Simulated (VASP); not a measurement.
# CoGe2 (Cmce) in VASP: single point with PBEsol

Aim: the single point of CoGe2 with PBEsol.

All numbers are computed with VASP 6.6.1; they aren't measurements. Logs are shortened: lines on timing, memory, paths and dates and some standing lists are left out, and cuts for length are marked.

### 1 The cell of the first run

It takes space group Cmce (No. 64, orthorhombic). The conventional cell has a = 10.870 Å, b = 5.641 Å, c = 5.648 Å, α = 90.00°, β = 90.00°, γ = 90.00°. Co (site symmetry 2) has 8 Ge at 2.46 to 2.47 Å and 1 Co at 2.53 Å within 3.3 Å. Within 3.3 Å of Ge (site symmetry m) lie 4 Co at 2.47 Å and 7 Ge at 2.54 to 3.00 Å. Within 3.3 Å of Ge (site symmetry 2) lie 4 Co at 2.46 to 2.47 Å and 6 Ge at 2.81 to 2.82 Å.

### 2 Single point, PBEsol (14.43 Å³/atom)

INCAR reads:

```
SYSTEM = CoGe2
  PREC = Accurate
  ENCUT = 520
  EDIFF = 1E-6
  ISMEAR = 0
  SIGMA = 0.1
  LREAL = .FALSE.
  LASPH = .TRUE.
  NELM = 100
  ALGO = Fast
  ISIF = 2
  LWAVE = .FALSE.
  LCHARG = .FALSE.
  GGA = PS
  NBANDS = 86
```

KPOINTS reads:

```
Automatic mesh
0
G
  8 8 6
  0 0 0
```

POSCAR reads:

```
CoGe2
1.0
    5.4352220861     -2.8207137098      0.0000000000
    5.4352220861      2.8207137098      0.0000000000
    0.0000000000      0.0000000000      5.6478976069
Co Ge
4 8
Direct
    0.6164926923      0.6164926923      0.0000000000
    0.1164926923      0.1164926923      0.5000000000
    0.3835073077      0.3835073077      0.0000000000
    0.8835073077      0.8835073077      0.5000000000
    0.6593017892      0.3406982108      0.6592736976
    0.3406982108      0.6593017892      0.3407263024
    0.8406982108      0.1593017892      0.1592736976
    0.1593017892      0.8406982108      0.8407263024
    1.0017950739      0.4982049261      0.7500000000
    0.4982049261      1.0017950739      0.2500000000
   -0.0017950739      0.5017950739      0.2500000000
    0.5017950739     -0.0017950739      0.7500000000
```

Potentials or basis: VASP PAW PBE potentials, release 64 (Co, Ge_d).

Launch:

```
cat potpaw_PBE.64/Co/POTCAR potpaw_PBE.64/Ge_d/POTCAR > POTCAR
mpirun -np 1 vasp_std > vasp.out
```

OUTCAR:

```text
SYSTEM = CoGe2
   PREC = Accurate
   ENCUT = 520
   EDIFF = 1E-6
   ISMEAR = 0
   LREAL = .FALSE.
   LASPH = .TRUE.
   NELM = 100
   ISIF = 2
   GGA = PS

 ion  position               nearest neighbor table
   1  0.616  0.616  0.000-  11 2.46  12 2.46   7 2.47   8 2.47   5 2.47   6 2.47   9 2.47  10 2.47
                             3 2.53
   2  0.116  0.116  0.500-   9 2.46  10 2.46   5 2.47   6 2.47   7 2.47   8 2.47  11 2.47  12 2.47
                             4 2.53
   3  0.384  0.384  0.000-   9 2.46  10 2.46   7 2.47   8 2.47   5 2.47   6 2.47  11 2.47  12 2.47
                             1 2.53
   4  0.884  0.884  0.500-  11 2.46  12 2.46   5 2.47   6 2.47   7 2.47   8 2.47   9 2.47  10 2.47
                             2 2.53
   5  0.659  0.341  0.659-   2 2.47   4 2.47   3 2.47   1 2.47   6 2.54   9 2.81  12 2.81
   6  0.341  0.659  0.341-   2 2.47   4 2.47   3 2.47   1 2.47   5 2.54  10 2.81  11 2.81
   7  0.841  0.159  0.159-   1 2.47   3 2.47   2 2.47   4 2.47   8 2.54  10 2.81  11 2.81
   8  0.159  0.841  0.841-   1 2.47   3 2.47   2 2.47   4 2.47   7 2.54   9 2.81  12 2.81
   9  0.002  0.498  0.750-   2 2.46   3 2.46   1 2.47   4 2.47   5 2.81   8 2.81  12 2.82  12 2.82
                            11 2.82  11 2.82
  10  0.498  0.002  0.250-   2 2.46   3 2.46   1 2.47   4 2.47   6 2.81   7 2.81  11 2.82  11 2.82
                            12 2.82  12 2.82
  11  0.998  0.502  0.250-   1 2.46   4 2.46   3 2.47   2 2.47   6 2.81   7 2.81  10 2.82  10 2.82
                             9 2.82   9 2.82
  12  0.502  0.998  0.750-   1 2.46   4 2.46   3 2.47   2 2.47   5 2.81   8 2.81   9 2.82   9 2.82
                            10 2.82  10 2.82

  LATTYP: Found a base centered orthorhombic cell.
 ALAT       =     5.6414274196
 B/A-ratio  =     1.9268960431
 C/A-ratio  =     1.0011469061

  Lattice vectors:

 A1 = (  -5.4352220861,  -2.8207137098,   0.0000000000)
 A2 = (   5.4352220861,  -2.8207137098,   0.0000000000)
 A3 = (   0.0000000000,   0.0000000000,   5.6478976069)

Analysis of symmetry for initial positions (statically):
=====================================================================
 Subroutine PRICEL returns:
 Original cell was already a primitive cell.

 Routine SETGRP: Setting up the symmetry group for a
 base centered orthorhombic supercell.

 Subroutine GETGRP returns: Found  8 space group operations
 (whereof  4 operations were pure point group operations)
 out of a pool of  8 trial point group operations.

The static configuration has the point symmetry C_2h.
 The point group associated with its full space group is D_2h.

Analysis of symmetry for dynamics (positions and initial velocities):
=====================================================================
 Subroutine PRICEL returns:
 Original cell was already a primitive cell.

 Routine SETGRP: Setting up the symmetry group for a
 base centered orthorhombic supercell.

 Subroutine GETGRP returns: Found  8 space group operations
 (whereof  4 operations were pure point group operations)
 out of a pool of  8 trial point group operations.

The dynamic configuration has the point symmetry C_2h.
 The point group associated with its full space group is D_2h.

 Subroutine INISYM returns: Found  8 space group operations
 (whereof  4 operations are pure point group operations),
 and found     1 'primitive' translations

----------------------------------------------------------------------------------------

                                     Primitive cell

  volume of cell :     173.1782

  direct lattice vectors                    reciprocal lattice vectors
     5.435222086 -2.820713710  0.000000000     0.091992561 -0.177260102  0.000000000
     5.435222086  2.820713710  0.000000000     0.091992561  0.177260102  0.000000000
     0.000000000  0.000000000  5.647897607     0.000000000  0.000000000  0.177057034

  length of vectors
     6.123566359  6.123566359  5.647897607     0.199709226  0.199709226  0.177057034

  position of ions in fractional coordinates (direct lattice)
     0.616492692  0.616492692  0.000000000
     0.116492692  0.116492692  0.500000000
     0.383507308  0.383507308  0.000000000
     0.883507308  0.883507308  0.500000000
     0.659301789  0.340698211  0.659273698
     0.340698211  0.659301789  0.340726302
     0.840698211  0.159301789  0.159273698
     0.159301789  0.840698211  0.840726302
     0.001795074  0.498204926  0.750000000
     0.498204926  0.001795074  0.250000000
     0.998204926  0.501795074  0.250000000
     0.501795074  0.998204926  0.750000000

  ion indices of the primitive-cell ions
   primitive index   ion index
                 1           1
                 2           2
                 3           3
                 4           4
                 5           5
                 6           6
                 7           7
                 8           8
                 9           9
                10          10
                11          11
                12          12

----------------------------------------------------------------------------------------

 KPOINTS: Automatic mesh

Automatic generation of k-mesh.
 Grid dimensions read from file:
 generate k-points for:    8    8    6

 Generating k-lattice:

  Cartesian coordinates                     Fractional coordinates (reciprocal lattice)
     0.011499070 -0.022157513  0.000000000     0.125000000 -0.000000000  0.000000000
     0.011499070  0.022157513  0.000000000    -0.000000000  0.125000000  0.000000000
     0.000000000  0.000000000  0.029509506     0.000000000  0.000000000  0.166666667

  Length of vectors
     0.024963653  0.024963653  0.029509506

  Shift w.r.t. Gamma in fractional coordinates (k-lattice)
     0.000000000  0.000000000  0.000000000

 Subroutine IBZKPT returns following result:
 ===========================================

 Found     84 irreducible k-points:

 Following reciprocal coordinates:
            Coordinates               Weight
  0.000000  0.000000  0.000000      1.000000
  0.125000  0.000000  0.000000      4.000000
  0.250000  0.000000  0.000000      4.000000
  0.375000  0.000000  0.000000      4.000000
  0.500000  0.000000  0.000000      2.000000
  0.125000  0.125000  0.000000      2.000000
[... 16 lines left out ...]
  0.125000  0.000000  0.166667      8.000000
  0.250000  0.000000  0.166667      8.000000
 [... further k-points ...]
   k-points           NKPTS =     84   k-points in BZ     NKDIM =     84   number of bands    NBANDS=     86
   number of dos      NEDOS =    301   number of ions     NIONS =     12
   total plane-waves  NPLWV =  96768
   dimension x,y,z NGX =    48 NGY =   48 NGZ =   42
   dimension x,y,z NGXF=    96 NGYF=   96 NGZF=   84
   ions per type =               4   8
   NGX,Y,Z   is equivalent  to a cutoff of  13.03, 13.03, 12.36 a.u.
   NGXF,Y,Z  is equivalent  to a cutoff of  26.06, 26.06, 24.73 a.u.
 SYSTEM =  CoGe2
   PREC   = accura    normal or accurate (medium, high low for compatibility)
   ISTART =      0    job   : 0-new  1-cont  2-samecut
   ICHARG =      2    charge: 1-file 2-atom 10-const
   ISPIN  =      1    spin polarized calculation?
   LNONCOLLINEAR =      F non collinear calculations
   LSORBIT =      F    spin-orbit coupling
   LASPH  =      T    aspherical Exc in radial PAW
   ENCUT  =  520.0 eV  38.22 Ry    6.18 a.u.  11.39 11.39 10.50*2*pi/ulx,y,z
   NELM   =    100;   NELMIN=  2; NELMDL= -5     # of ELM steps
   EDIFF  = 0.1E-05   stopping-criterion for ELM
   LREAL  =      F    real-space projection
   EDIFFG = 0.1E-04   stopping-criterion for IOM
   NSW    =      0    number of steps for IOM
   IBRION =     -1    ionic relax: 0-MD 1-quasi-New 2-CG
   NFREE  =      0    steps in history (QN), initial steepest desc. (CG)
   ISIF   =      2    stress and relaxation
   ISYM   =      2    0-nonsym 1-usesym 2-fastsym
   POTIM  = 0.5000    time-step for ionic-motion
   TEBEG  =    0.0;   TEEND  =   0.0 temperature during run
   PSTRESS=    0.0 pullay stress
   NELECT =     148.0000    total number of electrons
   NUPDOWN=      -1.0000    fix difference up-down
   EMIN   =  10.00;   EMAX   =-10.00  energy-range for DOS
   EFERMI =   0.00;   METHOD = LEGACY
   ISMEAR =     0;   SIGMA  =   0.10  broadening in eV -4-tet -1-fermi 0-gaus
   EFERMI_NEDOS =   21; number of points for ismear=-14 and -15
   IALGO  =     68    algorithm
   IMIX   =      4    mixing-type and parameters
     AMIX     =   0.40;   BMIX     =  1.00
     AMIX_MAG =   1.60;   BMIX_MAG =  1.00
  volume/ion in A,a.u.               =      14.43        97.39
  Fermi-wavevector in a.u.,A,eV,Ry     =   1.553571  2.935823 32.838777  2.413582
  Thomas-Fermi vector in A             =   2.657782
   LORBIT       =      0    0 simple, 1 ext, 2 COOP (PROOUT), +10 PAW based schemes
   GGA     = PS    functional components
   LHFCALC =     F    Hartree Fock is set to
   AEXX    =    0.0000 exact exchange contribution
   IVDW    =     0    specifies the selected vdW correction
   LEPSILON=     F    determine dielectric tensor
   LRPA    =     F    only Hartree local field effects (RPA)
 non-spin polarized calculation
 RMM-DIIS sequential band-by-band and
 Gauss-broadening in eV      SIGMA  =   0.10
  energy-cutoff  :      520.00
  volume of cell :      173.18
 maximum number of plane-waves:      4704
 NGX is ok and might be reduce to    48
   NGX = 23   NGY = 23   NGZ = 21

 number of electron     147.9999989 magnetization

 Free energy of the ion-electron system (eV)
  ---------------------------------------------------
  ext. energy  EPLUGINS =         0.00000000
  ---------------------------------------------------
  free energy    TOTEN  =       -73.26776445 eV

  energy without entropy =      -73.24544811  energy(sigma->0) =      -73.25660628

 E-fermi :   8.3905     XC(G=0): -12.4673

 val. band max:        8.3681612051   @ k =   0.2500   0.0000   0.3333
 cond. band min:       8.3987871961   @ k =  -0.2500   0.1250   0.0000
 fundamental gap:      0.0306259910
 Fermi energy:         8.3904552470

 k-point     1 :       0.0000    0.0000    0.0000
  band No.  band energies     occupation
      1     -16.1179      2.00000
      2     -16.0956      2.00000
      3     -16.0721      2.00000
      4     -16.0673      2.00000
      5     -16.0656      2.00000
      6     -16.0643      2.00000
[... 78 lines left out ...]
     85      13.8644      0.00000
     86      14.0103      0.00000

 k-point     2 :       0.1250    0.0000    0.0000
  band No.  band energies     occupation
      1     -16.1138      2.00000
      2     -16.0939      2.00000
      3     -16.0672      2.00000
      4     -16.0670      2.00000
      5     -16.0651      2.00000
      6     -16.0647      2.00000
[... 1947 lines left out ...]
     85      13.1515      0.00000
     86      13.3526      0.00000

 k-point    24 :       0.2500    0.0000    0.1667
  band No.  band energies     occupation
      1     -16.0952      2.00000
      2     -16.0868      2.00000
      3     -16.0702      2.00000
      4     -16.0605      2.00000
      5     -16.0540      2.00000
      6     -16.0526      2.00000
[... 78 lines left out ...]
     85      13.1433      0.00000
     86      14.0751      0.00000

 [... further k-points ...]

------------------------ aborting loop because EDIFF is reached ----------------------------------------

  FORCE on cell =-STRESS in cart. coord.  units (eV):
  Direction    XX          YY          ZZ          XY          YZ          ZX
  --------------------------------------------------------------------------------------
  -------------------------------------------------------------------------------------
  Total       -4.3219553     -4.3310031     -4.3650742      0.0000000     -0.0000000      0.0000000
  in kB      -39.9850589    -40.0687652    -40.3839781      0.0000000     -0.0000000      0.0000000
  external PRESSURE =     -40.1459341 kB  Pullay stress =       0.0000000 kB

 VOLUME and BASIS-vectors are now :
 -----------------------------------------------------------------------------
  energy-cutoff  :      520.00
  volume of cell :      173.18
      direct lattice vectors                 reciprocal lattice vectors
     5.435222086 -2.820713710  0.000000000     0.091992561 -0.177260102  0.000000000
     5.435222086  2.820713710  0.000000000     0.091992561  0.177260102  0.000000000
     0.000000000  0.000000000  5.647897607     0.000000000  0.000000000  0.177057034

 POSITION                                       TOTAL-FORCE (eV/Angst)
 -----------------------------------------------------------------------------------
      6.70155      0.00000      0.00000        -0.000909      0.000000     -0.000000
      1.26633      0.00000      2.82395        -0.000909      0.000000     -0.000000
      4.16889      0.00000      0.00000         0.000909      0.000000     -0.000000
      9.60412      0.00000      2.82395         0.000909      0.000000     -0.000000
      5.43522     -0.89869      3.72351         0.000000     -0.005597      0.005408
      5.43522      0.89869      1.92439         0.000000      0.005597     -0.005408
      5.43522     -1.92202      0.89956         0.000000      0.005597      0.005408
      5.43522      1.92202      4.74834         0.000000     -0.005597     -0.005408
      2.71761      1.40023      4.23592         0.000000      0.001488     -0.000000
      2.71761     -1.40023      1.41197         0.000000     -0.001488     -0.000000
      8.15283     -1.40023      1.41197         0.000000     -0.001488     -0.000000
      8.15283      1.40023      4.23592         0.000000      0.001488     -0.000000
 -----------------------------------------------------------------------------------
    total drift:                                0.000000      0.000000      0.000000

  FREE ENERGIE OF THE ION-ELECTRON SYSTEM (eV)
  ---------------------------------------------------
  free  energy   TOTEN  =       -73.2677644477 eV

  energy  without entropy=      -73.2454481063  energy(sigma->0) =      -73.25660628
```

Run time: 34 min. Hardware: 1 thread of Oxide Virtual Turin-like, shared host; peak memory 0.88 GiB.

What came out:

| Property | Result |
| --- | --- |
| Free energy | -73.2678 eV |
| Pressure | -4.0 GPa |
| Largest force | 0.008 eV/Å |
| Band gap on the k mesh | zero (bands 74 and 75 overlap by 0.36 eV) |

Forces on the atoms (eV/Å):
```
Co  -0.001  0.000  0.000
Co  -0.001  0.000  0.000
Co   0.001  0.000  0.000
Co   0.001  0.000  0.000
Ge   0.000 -0.006  0.005
Ge   0.000  0.006 -0.005
Ge   0.000  0.006  0.005
Ge   0.000 -0.006 -0.005
Ge   0.000  0.001  0.000
Ge   0.000 -0.001  0.000
Ge   0.000 -0.001  0.000
Ge   0.000  0.001  0.000
```

Caveat: the cell stands under tension; the PAW data sets were made with another functional, which shifts forces and pressure a little; the run has no spin polarisation. Spin polarisation is off, so any magnetic state and its effect on volume and gap are missing.

The gap in the log of VASP goes by the Fermi energy; the results here count the filled bands.